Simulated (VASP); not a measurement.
## BaTiO3: structure and properties in VASP

How well does r2SCAN reproduce what experiment finds for BaTiO3? The cell is relaxed first, and properties follow on it. The steps: relaxing cell and atoms (r2SCAN), second relaxation, density, ELF and potential (r2SCAN), band structure (r2SCAN), total and projected DOS (r2SCAN), vibrations at Γ (r2SCAN), independent-particle dielectric function (r2SCAN), optical spectrum (r2SCAN), bands along the symmetry lines (r2SCAN + SOC), band structure (HSE06) and band structure (TB-mBJ). Left out of this account: 1 further run (core levels: core levels are not valid at this level). The start is a cell from a database of measured crystal structures.

Main program and level: VASP 6.6.1; r2SCAN; plane waves and PAW (Ba_sv, Ti_sv, O), in the first sound run; inputs show where later runs differ.

Experimental background.

For BaTiO3, tetragonal perovskite (undoped calcined powder, 300 K), “Bandgap Narrowing of BaTiO3-Based Ferroelectric Oxides through Cobalt Doping for Photovoltaic Applications” (2023, pmc:10745005) gives, by powder XRD, Rietveld refinement: lattice constant a (a = b, x = 0) 3.9943 ± 0.001 Å.

Most raw output is cut from this account.

**1. Set-up**

Before any relaxation, the start is as follows. Symmetry: P4mm, No. 99, tetragonal system. The conventional cell has a = 3.990 Å, b = 3.990 Å, c = 4.023 Å, α = 90.00°, β = 90.00°, γ = 90.00°. Nearest to Ba lie 12 O at 2.80 to 2.87 Å. Nearest to Ti lie 6 O at 1.84 to 2.18 Å. O has 2 Ti at 1.84 to 2.18 Å and 4 Ba at 2.82 Å nearest. Nearest to O lie 2 Ti at 2.00 Å and 4 Ba at 2.80 to 2.87 Å. Farther neighbours and most contacts between anions are not listed.

As a file:

```
Ba Ti O
1.0
     3.99048    0.00000    0.00000
     0.00000    3.99048    0.00000
     0.00000    0.00000    4.02303
Ba Ti O
1 1 3
Cartesian
  0.0000 0.0000 0.0000
  1.9952 1.9952 2.1000
  1.9952 1.9952 3.9385
  1.9952 0.0000 1.9632
  0.0000 1.9952 1.9632
```

**2. Relaxing cell and atoms (r2SCAN)**

The start need not lie at this functional's minimum. ISIF = 3 frees volume, shape and positions, and EDIFFG sets the threshold on forces and stress at which the search stops. r2SCAN adds the kinetic-energy density, costs more than a GGA and is run with LASPH.

INCAR reads:

```
SYSTEM = BaTiO3
PREC = Accurate
ENCUT = 520
EDIFF = 1E-06
NELM = 100
ISMEAR = 0
SIGMA = 0.05
LREAL = .FALSE.
ALGO = Normal
METAGGA = R2SCAN
LASPH = .TRUE.
NBANDS = 26
LORBIT = 11
LWAVE = .FALSE.
LCHARG = .FALSE.
KPAR = 4
IBRION = 2
NSW = 60
ISIF = 3
EDIFFG = -0.01
```

POSCAR reads:

```
BaTiO3
1.0
    3.9904800000      0.0000000000      0.0000000000
    0.0000000000      3.9904800000      0.0000000000
    0.0000000000      0.0000000000      4.0230300000
Ba Ti O
1 1 3
Direct
    0.0000000000      0.0000000000      0.0000000000
    0.5000000000      0.5000000000      0.5220000000
    0.5000000000      0.5000000000      0.9790000000
    0.5000000000      0.0000000000      0.4880000000
    0.0000000000      0.5000000000      0.4880000000
```

KPOINTS reads:

```
Automatic mesh
0
Gamma
5 5 5
0 0 0
```

Potentials, in the order of the species: Ba_sv, Ti_sv and O (PBE family, release 64).

On the command line:

```console
> mpirun -np 4 vasp_std
```

The job ended after 4.6 min (4 MPI ranks of Intel Xeon Platinum 8488C (Sapphire Rapids), shared host; peak memory 0.81 GiB; 18 min of CPU time).

The gap is read on the k-mesh alone, so it is an upper bound where the band edges lie off the mesh. Harder data sets than Ba_sv exist (the GW ones), and pressures, volumes and forces can shift noticeably with them. The PAW data sets were made with PBE, which is usual practice but a small mismatch for other functionals. The run keeps the 8 symmetry operations of its start, so it cannot find a distortion of lower symmetry.

The steps of the relaxation:

| step | energy less that of the first step (eV) | largest force (eV/Å) | pressure (GPa) | volume (Å³) |
| --- | --- | --- | --- | --- |
| 1 | 0.0000 | 0.2894 | 2.83 | 64.06 |
| 2 | 0.0004 | 0.3900 | -3.19 | 66.18 |
| 3 | -0.0117 | 0.1931 | -0.25 | 65.09 |
| 4 | -0.0144 | 0.1297 | -0.04 | 65.08 |
| 5 | -0.0154 | 0.1450 | 0.21 | 65.06 |
| 6 | -0.0169 | 0.0913 | 0.09 | 65.23 |
| 7 | -0.0176 | 0.0814 | -0.02 | 65.42 |
| 8 | -0.0185 | 0.0183 | -0.17 | 65.54 |
| 9 | -0.0185 | 0.0186 | -0.20 | 65.56 |
| 10 | -0.0184 | 0.0318 | 0.38 | 65.37 |
| 11 | -0.0186 | 0.0165 | 0.11 | 65.48 |
| 12 | -0.0186 | 0.0165 | -0.02 | 65.51 |
| 13 | -0.0186 | 0.0153 | -0.02 | 65.50 |
| 14 | -0.0186 | 0.0148 | 0.00 | 65.49 |
| 15 | -0.0186 | 0.0143 | -0.02 | 65.49 |
| 16 | -0.0186 | 0.0141 | -0.01 | 65.49 |
| 17 | -0.0186 | 0.0052 | 0.00 | 65.48 |

| conventional cell, symmetrised | before | after | change |
| --- | --- | --- | --- |
| a (Å) | 3.990 | 3.987 | -0.1 % |
| b (Å) | 3.990 | 3.987 | -0.1 % |
| c (Å) | 4.023 | 4.119 | +2.4 % |
| volume (Å³/atom) | 12.81 | 13.10 | +2.2 % |

The atoms that moved most (Å, as changes of fractional coordinates times the final cell):

| atom | dx | dy | dz | length |
| --- | --- | --- | --- | --- |
| O3 | 0.000 | 0.000 | -0.034 | 0.034 |
| Ba1 | 0.000 | 0.000 | 0.027 | 0.027 |
| Ti2 | 0.000 | 0.000 | 0.013 | 0.013 |

The relaxed structure:

```cif
data_structure
_symmetry_space_group_name_H-M 'P 1'
_symmetry_Int_Tables_number 1
_cell_length_a 3.9874
_cell_length_b 3.9874
_cell_length_c 4.1187
_cell_angle_alpha 90.000
_cell_angle_beta 90.000
_cell_angle_gamma 90.000
_cell_volume 65.48
loop_
_atom_site_label
_atom_site_type_symbol
_atom_site_fract_x
_atom_site_fract_y
_atom_site_fract_z
_atom_site_occupancy
Ba1 Ba 0.00000 0.00000 0.00667 1
Ti2 Ti 0.50000 0.50000 0.52518 1
O3 O 0.50000 0.50000 0.97069 1
O4 O 0.50000 0.00000 0.48723 1
O5 O 0.00000 0.50000 0.48723 1
```

A gap read on the k-mesh alone can miss the band edges.

Numbers from this step:

```
electrons                       : 40
bands                           : 26
irreducible k-points            : 18
symmetry operations             : 8
free energy (TOTEN)             : -74.2623 eV
Fermi energy                    : 3.687 eV
pressure                        : 0.001060 GPa
metallic                        : no
valence top at k                : 0.4, 0.4, 0.2
conduction bottom at k          : 0, 0, 0
least direct gap at k           : 0, 0, 0
SCF cycles over all ionic steps : 106
gap on the k-mesh               : 2.369 eV
least direct gap on the k-mesh  : 2.667 eV
```

It ends with a largest force of 0.005 eV/Å and a pressure of 0.00 GPa. The volume lies +2.2 % from that of the database's start.

**3. Second relaxation**

A relaxation keeps the plane waves of the cell it began with, so it is repeated from the new cell, on a basis made for it.

INCAR is that of step 2.

POSCAR reads:

```
BaTiO3
1.0
    3.9873869246      0.0000000000      0.0000000000
    0.0000000000      3.9873869246      0.0000000000
    0.0000000000      0.0000000000      4.1187101708
Ba Ti O
1 1 3
Direct
    0.0000000000      0.0000000000      0.0066704939
    0.5000000000      0.5000000000      0.5251820461
    0.5000000000      0.5000000000      0.9706868149
    0.5000000000      0.0000000000      0.4872303225
    0.0000000000      0.5000000000      0.4872303225
```

KPOINTS is that of step 2.

On the command line:

```console
> mpirun -np 4 vasp_std
```

The job ended after 33 s (4 MPI ranks; peak memory 0.76 GiB; 2.1 min of CPU time).

Little changed from the start: no atom moved by 0.005 Å and no cell edge by 0.1 %.

This step gave:

| Item | Value |
| --- | --- |
| free energy (TOTEN) | -74.2643 eV |
| pressure | 0.06020 GPa |
| SCF cycles over all ionic steps | 16 |
| gap on the k-mesh | 2.370 eV |
| least direct gap on the k-mesh | 2.668 eV |

It ends with a largest force of 0.008 eV/Å and a pressure of 0.06 GPa. The volume moved by under 0.01 %: the run met its threshold at the first step.

**4. Density, ELF and potential (r2SCAN)**

A single point on the relaxed cell gives a clean self-consistent state, with density, ELF and potential written out.

Changes to INCAR since step 3:

```diff
@@ -14,7 +14,5 @@
 LWAVE = .FALSE.
-LCHARG = .FALSE.
-KPAR = 4
-IBRION = 2
-NSW = 60
-ISIF = 3
-EDIFFG = -0.01
+LCHARG = .TRUE.
+ISIF = 2
+LELF = .TRUE.
+LVHAR = .TRUE.
```

POSCAR is that of step 3.

KPOINTS is that of step 3.

On the command line:

```console
> mpirun -np 4 vasp_std
```

Wall time 26 s (4 MPI ranks); peak memory 0.54 GiB.

Numbers from this step:

```
SCF cycles                     : 17
bands                          : 28
Fermi energy                   : 3.638 eV
pressure                       : 0.04447 GPa
gap on the k-mesh              : 2.369 eV
least direct gap on the k-mesh : 2.667 eV
```

Valence electrons inside each PAW sphere by angular momentum. Sphere charges, by row:

| atom | s (e) | p (e) | d (e) | tot (e) |
| --- | --- | --- | --- | --- |
| Ba1 | 2.017 | 5.666 | 0.293 | 7.975 |
| Ti2 | 2.213 | 6.267 | 1.687 | 10.17 |
| O3 | 1.573 | 3.492 | 0 | 5.065 |
| O4 | 1.567 | 3.496 | 0 | 5.063 |
| O5 | 1.567 | 3.496 | 0 | 5.063 |

Valence density in the ac plane at fractional y = 0.500, with atoms of Ti and O within 0.2 Å of it. It is the smooth field of the valence electrons, not physical close to the nuclei.

Ten even steps from '_' (0 e/Å³) to '@' (14 e/Å³), each cell a mean:
```
__________..==++--..________
__________..::--::__________
______________..____________
____________________________
..________..::--::__________
--::______::**##++..____..::
++--..____--##@@**::____::==
++--..____::++**==..____..==
::..________......________..
____________________________
____________________________
____________________________
____________::::..__________
__________..--++--..________
```
Columns run along a (4.0 Å), rows up along c (4.1 Å). Atoms in or near the plane, at fractional coordinates: Ti at (0.50, 0.53), O at (0.50, 0.97), O at (0.00, 0.49).

Electrostatic potential energy in the ac plane at fractional y = 0.500, with atoms of Ti and O within 0.2 Å of it. With pseudopotentials it is smooth inside the atoms' cores, unlike the true potential.

Ten even steps from '0' (-59 eV) to '9' (5 eV), each cell a mean:
```
99999511179999
99999732489999
99999987899999
99999765689999
88997411258998
24885100037874
21685100026841
12786200037851
46998533468985
99999876789999
99999999999999
99999999999999
99999843599999
99999511279999
```
Columns run along a (4.0 Å; values clipped at the 3rd and 97th percentile), rows up along c (4.1 Å). Atoms in or near the plane, at fractional coordinates: Ti at (0.50, 0.53), O at (0.50, 0.97), O at (0.00, 0.49).

ELF in the ac plane at fractional y = 0.500, with atoms of Ti and O within 0.2 Å of it. It is the smooth field of the valence electrons, not physical close to the nuclei.

Ten even steps from '_' (0.01) to '@' (0.97), each cell a mean:
```
____..==##%%**==##%%##--____
______--**%%####%%%%**::____
::..__..--++******++::____..
++++::__....::::::..__..--++
%%%%**::..--++**==::__--##%%
##%%##--::++%%@@%%==..==%%%%
==**%%==::**@@@@@@++::++%%**
++##%%==::++%%@@##--::++%%**
%%%%##==..::==++--....++%%%%
%%##**::____......____--**##
====::__..::----::..____::==
..______--**######++::____..
______::**%%%%%%%%%%++..____
______==##%%**++##%%**--____
```
Columns run along a (4.0 Å), rows up along c (4.1 Å). Atoms in or near the plane, at fractional coordinates: Ti at (0.50, 0.53), O at (0.50, 0.97), O at (0.00, 0.49).

In this run the pressure is 0.04 GPa, small enough to go on.

**5. Band structure (r2SCAN)**

Levels along the symmetry lines show where the bands peak and cross; KPOINTS_OPT computes them in the converged potential.

Changes to INCAR since step 4:

```diff
@@ -11,8 +11,6 @@
 LASPH = .TRUE.
-NBANDS = 26
+NBANDS = 35
 LORBIT = 11
 LWAVE = .FALSE.
-LCHARG = .TRUE.
-ISIF = 2
-LELF = .TRUE.
-LVHAR = .TRUE.
+LCHARG = .FALSE.
+KPAR = 4
```

POSCAR is that of step 4.

KPOINTS is that of step 4.

KPOINTS_OPT reads:

```
Line mode
16
Line-mode
Reciprocal
  0.00000000   0.00000000   0.00000000 GAMMA
  0.00000000   0.50000000   0.00000000 X

  0.00000000   0.50000000   0.00000000 X
  0.50000000   0.50000000   0.00000000 M

  0.50000000   0.50000000   0.00000000 M
  0.00000000   0.00000000   0.00000000 GAMMA

  0.00000000   0.00000000   0.00000000 GAMMA
  0.00000000   0.00000000   0.50000000 Z

  0.00000000   0.00000000   0.50000000 Z
  0.00000000   0.50000000   0.50000000 R

  0.00000000   0.50000000   0.50000000 R
  0.50000000   0.50000000   0.50000000 A

  0.50000000   0.50000000   0.50000000 A
  0.00000000   0.00000000   0.50000000 Z

  0.00000000   0.50000000   0.00000000 X
  0.00000000   0.50000000   0.50000000 R

  0.50000000   0.50000000   0.00000000 M
  0.50000000   0.50000000   0.50000000 A
```

On the command line:

```console
> mpirun -np 4 vasp_std
```

Run time: 2.1 min. Hardware: 4 MPI ranks; peak memory 0.84 GiB.

Numbers from this step:

- SCF cycles: 16
- bands: 35
- Fermi energy: 3.625 eV
- pressure: 0.03828 GPa
- least gap on mesh and path: 2.178 eV
- least direct gap on mesh and path: 2.666 eV
- valence top at k: 0.5, 0.5, 0.5

Electronic bands along the path, in eV, zero at the valence-band top; v1 is the highest filled band, c1 the lowest empty one:

| point | v4 | v3 | v2 | v1 | c1 | c2 | c3 | c4 |
| --- | --- | --- | --- | --- | --- | --- | --- | --- |
| Γ | -1.29 | -0.69 | -0.49 | -0.49 | 2.18 | 2.61 | 2.61 | 4.28 |
| 0.47 of the way | -1.55 | -1.28 | -0.93 | -0.82 | 2.64 | 3.02 | 3.05 | 4.41 |
| X | -1.93 | -1.71 | -1.36 | -1.18 | 2.71 | 3.84 | 3.92 | 4.36 |
| 0.53 of the way | -1.87 | -1.51 | -1.22 | -0.47 | 3.23 | 3.93 | 4.04 | 4.82 |
| M | -2.00 | -1.12 | -1.12 | -0.07 | 3.94 | 3.94 | 4.33 | 4.72 |
| 0.53 of the way | -2.13 | -1.23 | -1.00 | -0.59 | 2.94 | 3.19 | 3.37 | 4.83 |
| Γ | -1.29 | -0.69 | -0.49 | -0.49 | 2.18 | 2.61 | 2.61 | 4.28 |
| 0.47 of the way | -1.63 | -1.39 | -0.61 | -0.61 | 2.24 | 3.18 | 3.18 | 4.28 |
| Z | -2.03 | -2.00 | -0.76 | -0.76 | 2.31 | 3.84 | 3.84 | 4.28 |
| 0.53 of the way | -1.49 | -1.42 | -1.18 | -0.72 | 3.23 | 3.84 | 3.89 | 5.00 |
| R | -1.87 | -1.09 | -1.04 | -0.39 | 3.85 | 3.88 | 4.20 | 5.15 |
| 0.47 of the way | -2.63 | -0.81 | -0.61 | -0.36 | 4.03 | 4.13 | 4.31 | 6.40 |
| A | -2.59 | -0.31 | -0.31 | 0.00 | 4.44 | 4.44 | 4.52 | 6.81 |
| 0.53 of the way | -2.19 | -0.95 | -0.92 | -0.80 | 3.52 | 3.91 | 3.96 | 6.07 |
| Z | -2.03 | -2.00 | -0.76 | -0.76 | 2.31 | 3.84 | 3.84 | 4.28 |
| jump to X | -1.93 | -1.71 | -1.36 | -1.18 | 2.71 | 3.84 | 3.92 | 4.36 |
| 0.47 of the way | -1.62 | -1.57 | -1.38 | -0.84 | 3.23 | 3.86 | 3.98 | 4.95 |
| R | -1.87 | -1.09 | -1.04 | -0.39 | 3.85 | 3.88 | 4.20 | 5.15 |
| jump to M | -2.00 | -1.12 | -1.12 | -0.07 | 3.94 | 3.94 | 4.33 | 4.72 |
| 0.47 of the way | -2.71 | -0.84 | -0.84 | -0.04 | 4.15 | 4.15 | 4.41 | 5.94 |
| A | -2.59 | -0.31 | -0.31 | 0.00 | 4.44 | 4.44 | 4.52 | 6.81 |

Of the projections kept (Ba, Ti, O), the largest for each band there; the rest of the weight can lie on other orbitals:

| point | v4 | v3 | v2 | v1 | c1 | c2 | c3 | c4 |
| --- | --- | --- | --- | --- | --- | --- | --- | --- |
| Γ | O 0.98 | O 0.86 | O 0.91 | O 0.91 | Ti 0.97 | Ti 0.86 | Ti 0.86 | Ti 0.94 |
| X | O 0.74 | O 0.84 | O 0.83 | O 0.87 | Ti 0.91 | Ti 0.82 | Ti 0.82 | Ti 0.92 |
| M | O 0.85 | O 0.89 | O 0.89 | O 0.98 | Ti 0.83 | Ti 0.83 | Ti 0.88 | Ti 0.90 |
| Γ | O 0.98 | O 0.86 | O 0.91 | O 0.91 | Ti 0.97 | Ti 0.86 | Ti 0.86 | Ti 0.94 |
| Z | O 0.92 | O 0.87 | O 0.94 | O 0.94 | Ti 1.00 | Ti 0.83 | Ti 0.83 | Ti 0.95 |
| R | O 0.86 | O 0.89 | O 0.90 | O 0.97 | Ti 0.84 | Ti 0.83 | Ti 0.87 | Ti 0.88 |

The path lowers the gap by 0.19 eV against the mesh alone, so a band edge lies off the mesh.

On this path the gap is indirect, 2.18 eV, with the valence top at A and the conduction bottom at Γ. The least direct gap is 2.67 eV.

**6. Total and projected DOS (r2SCAN)**

A density of states needs more k-points than a total energy; ISMEAR = -5 takes tetrahedra, and LORBIT projects the states on the PAW spheres. The mesh is finer than in the run before.

Changes to INCAR since step 5:

```diff
@@ -5,3 +5,3 @@
 NELM = 100
-ISMEAR = 0
+ISMEAR = -5
 SIGMA = 0.05
@@ -16 +16,2 @@
 KPAR = 4
+NEDOS = 2001
```

POSCAR is that of step 5.

KPOINTS reads:

```
Automatic mesh
0
Gamma
7 7 7
0 0 0
```

On the command line:

```console
> mpirun -np 4 vasp_std
```

The job ended after 59 s (4 MPI ranks; peak memory 0.93 GiB; 3.9 min of CPU time).

This step gave:

| Property | Result |
| --- | --- |
| irreducible k-points | 40 |
| free energy (TOTEN) | -74.2648 eV |
| Fermi energy | 3.427 eV |
| pressure | 0.03940 GPa |
| valence top at k | 0.4286, 0.4286, 0.4286 |
| gap on the k-mesh | 2.288 eV |

The density of states has structure finer than the step of the table below, so its rows give means over 1 eV, whole bins alone (the curve runs from -12.0 to 7.89 eV). Peaks (eV: height): total -10.4: 13.1, -10.1: 10.2, -2.8: 9.49, -2.5: 10.5; O p -3.3: 2.65, -2.8: 5.01, -2.5: 5.19, -1.1: 5.29; Ti d -2.5: 1.18, 4.0: 6.12, 5.2: 1.36; Ba p -10.4: 11.4, -10.1: 9.21; Ba d -2.8: 0.268, -2.5: 0.231.

States under -12.0 eV and over 7.9 eV are left out. Density of states against energy, zero at the valence-band top; means over each step; 7 of 8 lines; values in states/eV/cell:

| energy (eV) | total | O p | Ti d | Ba p | Ba d | Ti p | Ti s |
| --- | --- | --- | --- | --- | --- | --- | --- |
| -11 | 1.18 | 0.0284 | 0.00468 | 0.991 | 7.1e-4 | 2.3e-4 | 7.1e-5 |
| -10 | 4.82 | 0.0611 | 0.00989 | 4.24 | 0.00138 | 0.00213 | 5.8e-4 |
| -9 | 0 | 0 | 0 | 0 | 0 | 0 | 0 |
| -8 | 0 | 0 | 0 | 0 | 0 | 0 | 0 |
| -7 | 0 | 0 | 0 | 0 | 0 | 0 | 0 |
| -6 | 0 | 0 | 0 | 0 | 0 | 0 | 0 |
| -5 | 0 | 0 | 0 | 0 | 0 | 0 | 0 |
| -4 | 2.68 | 1.36 | 0.466 | 0.0148 | 0.0220 | 0.0397 | 0.113 |
| -3 | 5.34 | 2.77 | 0.635 | 0.141 | 0.0987 | 0.165 | 0.0309 |
| -2 | 3.79 | 2.09 | 0.321 | 0.115 | 0.0768 | 0.0590 | 0.0200 |
| -1 | 5.20 | 3.45 | 0.129 | 0.0957 | 0.0712 | 0.0331 | 0.00812 |
| 0 | 0.979 | 0.703 | 0.00555 | 0.00658 | 0.0102 | 0.00139 | 7.3e-5 |
| 1 | 0 | 0 | 0 | 0 | 0 | 0 | 0 |
| 2 | 0.0196 | 7.2e-4 | 0.0156 | 0 | 3.0e-4 | 0 | 0 |
| 3 | 1.73 | 0.150 | 1.32 | 0.00120 | 0.0201 | 0.00256 | 7.0e-4 |
| 4 | 4.22 | 0.504 | 3.23 | 0.00687 | 0.0443 | 0.00447 | 0.00122 |
| 5 | 1.35 | 0.115 | 1.05 | 4.0e-4 | 0.00559 | 0.0204 | 0.0103 |
| 6 | 1.32 | 0.169 | 0.788 | 0.00104 | 0.113 | 0.0235 | 0.0133 |
| 7 | 2.00 | 0.319 | 0.790 | 0.00353 | 0.419 | 0.0289 | 0.00881 |

The gap on this mesh is 2.29 eV, over the 2.18 eV of the band run, since this mesh misses a band edge. In the top eV of the valence band the largest shares in the PAW spheres are O p 68 %. The rest lies in smaller channels or between the spheres.

**7. Vibrations at Γ (r2SCAN)**

Zone-centre modes test whether the atoms sit at a minimum within this cell. IBRION = 6 takes the force constants from differences of forces between displaced cells, so the forces must be tight.

INCAR reads:

```
SYSTEM = BaTiO3
PREC = Accurate
ENCUT = 520
EDIFF = 1E-08
NELM = 100
ISMEAR = 0
SIGMA = 0.05
LREAL = .FALSE.
ALGO = Normal
METAGGA = R2SCAN
LASPH = .TRUE.
NBANDS = 26
LORBIT = 11
LWAVE = .FALSE.
LCHARG = .FALSE.
KPAR = 4
IBRION = 6
NFREE = 2
POTIM = 0.015
ISIF = 2
NSW = 1
```

POSCAR is that of step 6.

KPOINTS reads:

```
Automatic mesh
0
Gamma
5 5 5
0 0 0
```

On the command line:

```console
> mpirun -np 4 vasp_std
```

The job ended after 10 min (4 MPI ranks; peak memory 1.2 GiB).

The last energy, forces, stress and levels in OUTCAR belong to the last displaced cell, not to the cell of POSCAR.

Numbers from this step:

| Item | Value |
| --- | --- |
| bands | 26 |
| irreducible k-points | 18 |
| pressure of the cell | 0.03183 GPa |
| largest force of the cell | 0.008178 eV/Å |

Transverse limit, no LO-TO splitting. Modes at Γ, with each element's share of the kinetic energy (negative means imaginary):

| mode | frequency (cm⁻¹) | symmetry | Ba % | Ti % | O % |
| --- | --- | --- | --- | --- | --- |
| 1 | -126.0 | E | 0 | 47 | 53 |
| 2 | -126.0 | E | 0 | 47 | 53 |
| 3 | -0.9 | acoustic | 58 | 21 | 21 |
| 4 | -0.9 | acoustic | 58 | 21 | 21 |
| 5 | -0.8 | acoustic | 59 | 20 | 21 |
| 6 | 173.0 | A1 | 41 | 23 | 36 |
| 7 | 179.7 | E | 41 | 29 | 29 |
| 8 | 179.7 | E | 41 | 29 | 29 |
| 9 | 300.6 | B | 0 | 0 | 100 |
| 10 | 308.8 | E | 0 | 0 | 100 |
| 11 | 308.8 | E | 0 | 0 | 100 |
| 12 | 354.9 | A1 | 0 | 53 | 47 |
| 13 | 471.3 | E | 0 | 3 | 97 |
| 14 | 471.3 | E | 0 | 3 | 97 |
| 15 | 542.1 | A1 | 0 | 3 | 97 |

Displacements in mode 1 (-126.0 cm⁻¹), the largest set to 1:
```
Ba1  0.00  0.00  0.00
Ti2  0.68 -0.25  0.00
O3  -0.40  0.15  0.00
O4  -0.61  0.36  0.00
O5  -1.00  0.22  0.00
```

Displacements in mode 6 (173.0 cm⁻¹), the largest set to 1:
```
Ba1  0.00  0.00  0.62
Ti2  0.00  0.00 -0.79
O3   0.00  0.00 -0.93
O4   0.00  0.00 -1.00
O5   0.00  0.00 -1.00
```

The three acoustic modes lie within 0.9 cm⁻¹ of zero, but 2 optical modes are imaginary, so the cell is a saddle point and not a minimum. By the characters of their eigenvectors the optical modes sort into (cm⁻¹) Raman active: E 126i, A1 173, E 180, B 301, E 309, A1 355, E 471, A1 542; infrared active: E 126i, A1 173, E 180, E 309, A1 355, E 471, A1 542. B labels carry no number here, since it depends on the setting of the axes.

(Part 1 of 2 ends here.)

[Lines on the potential files, build, host, timing and source positions are cut from VASP's logs without a mark.]

[Logs are printed without paths, hosts, clocks, repeated set-up lines and the standing remarks that a program may print on its own settings, such as how far it seeks lower states.]

[Hosts, paths, dates, database ids (printed as entryN), source tags and the programs' standing remarks are cut or masked in the printed files.]

[A measured line is paired with the nearest computed mode of its activity, which favours agreement.]

[In band tables of VASP the shares of atoms and orbitals are scaled to a sum of 1 inside the atoms' spheres.]
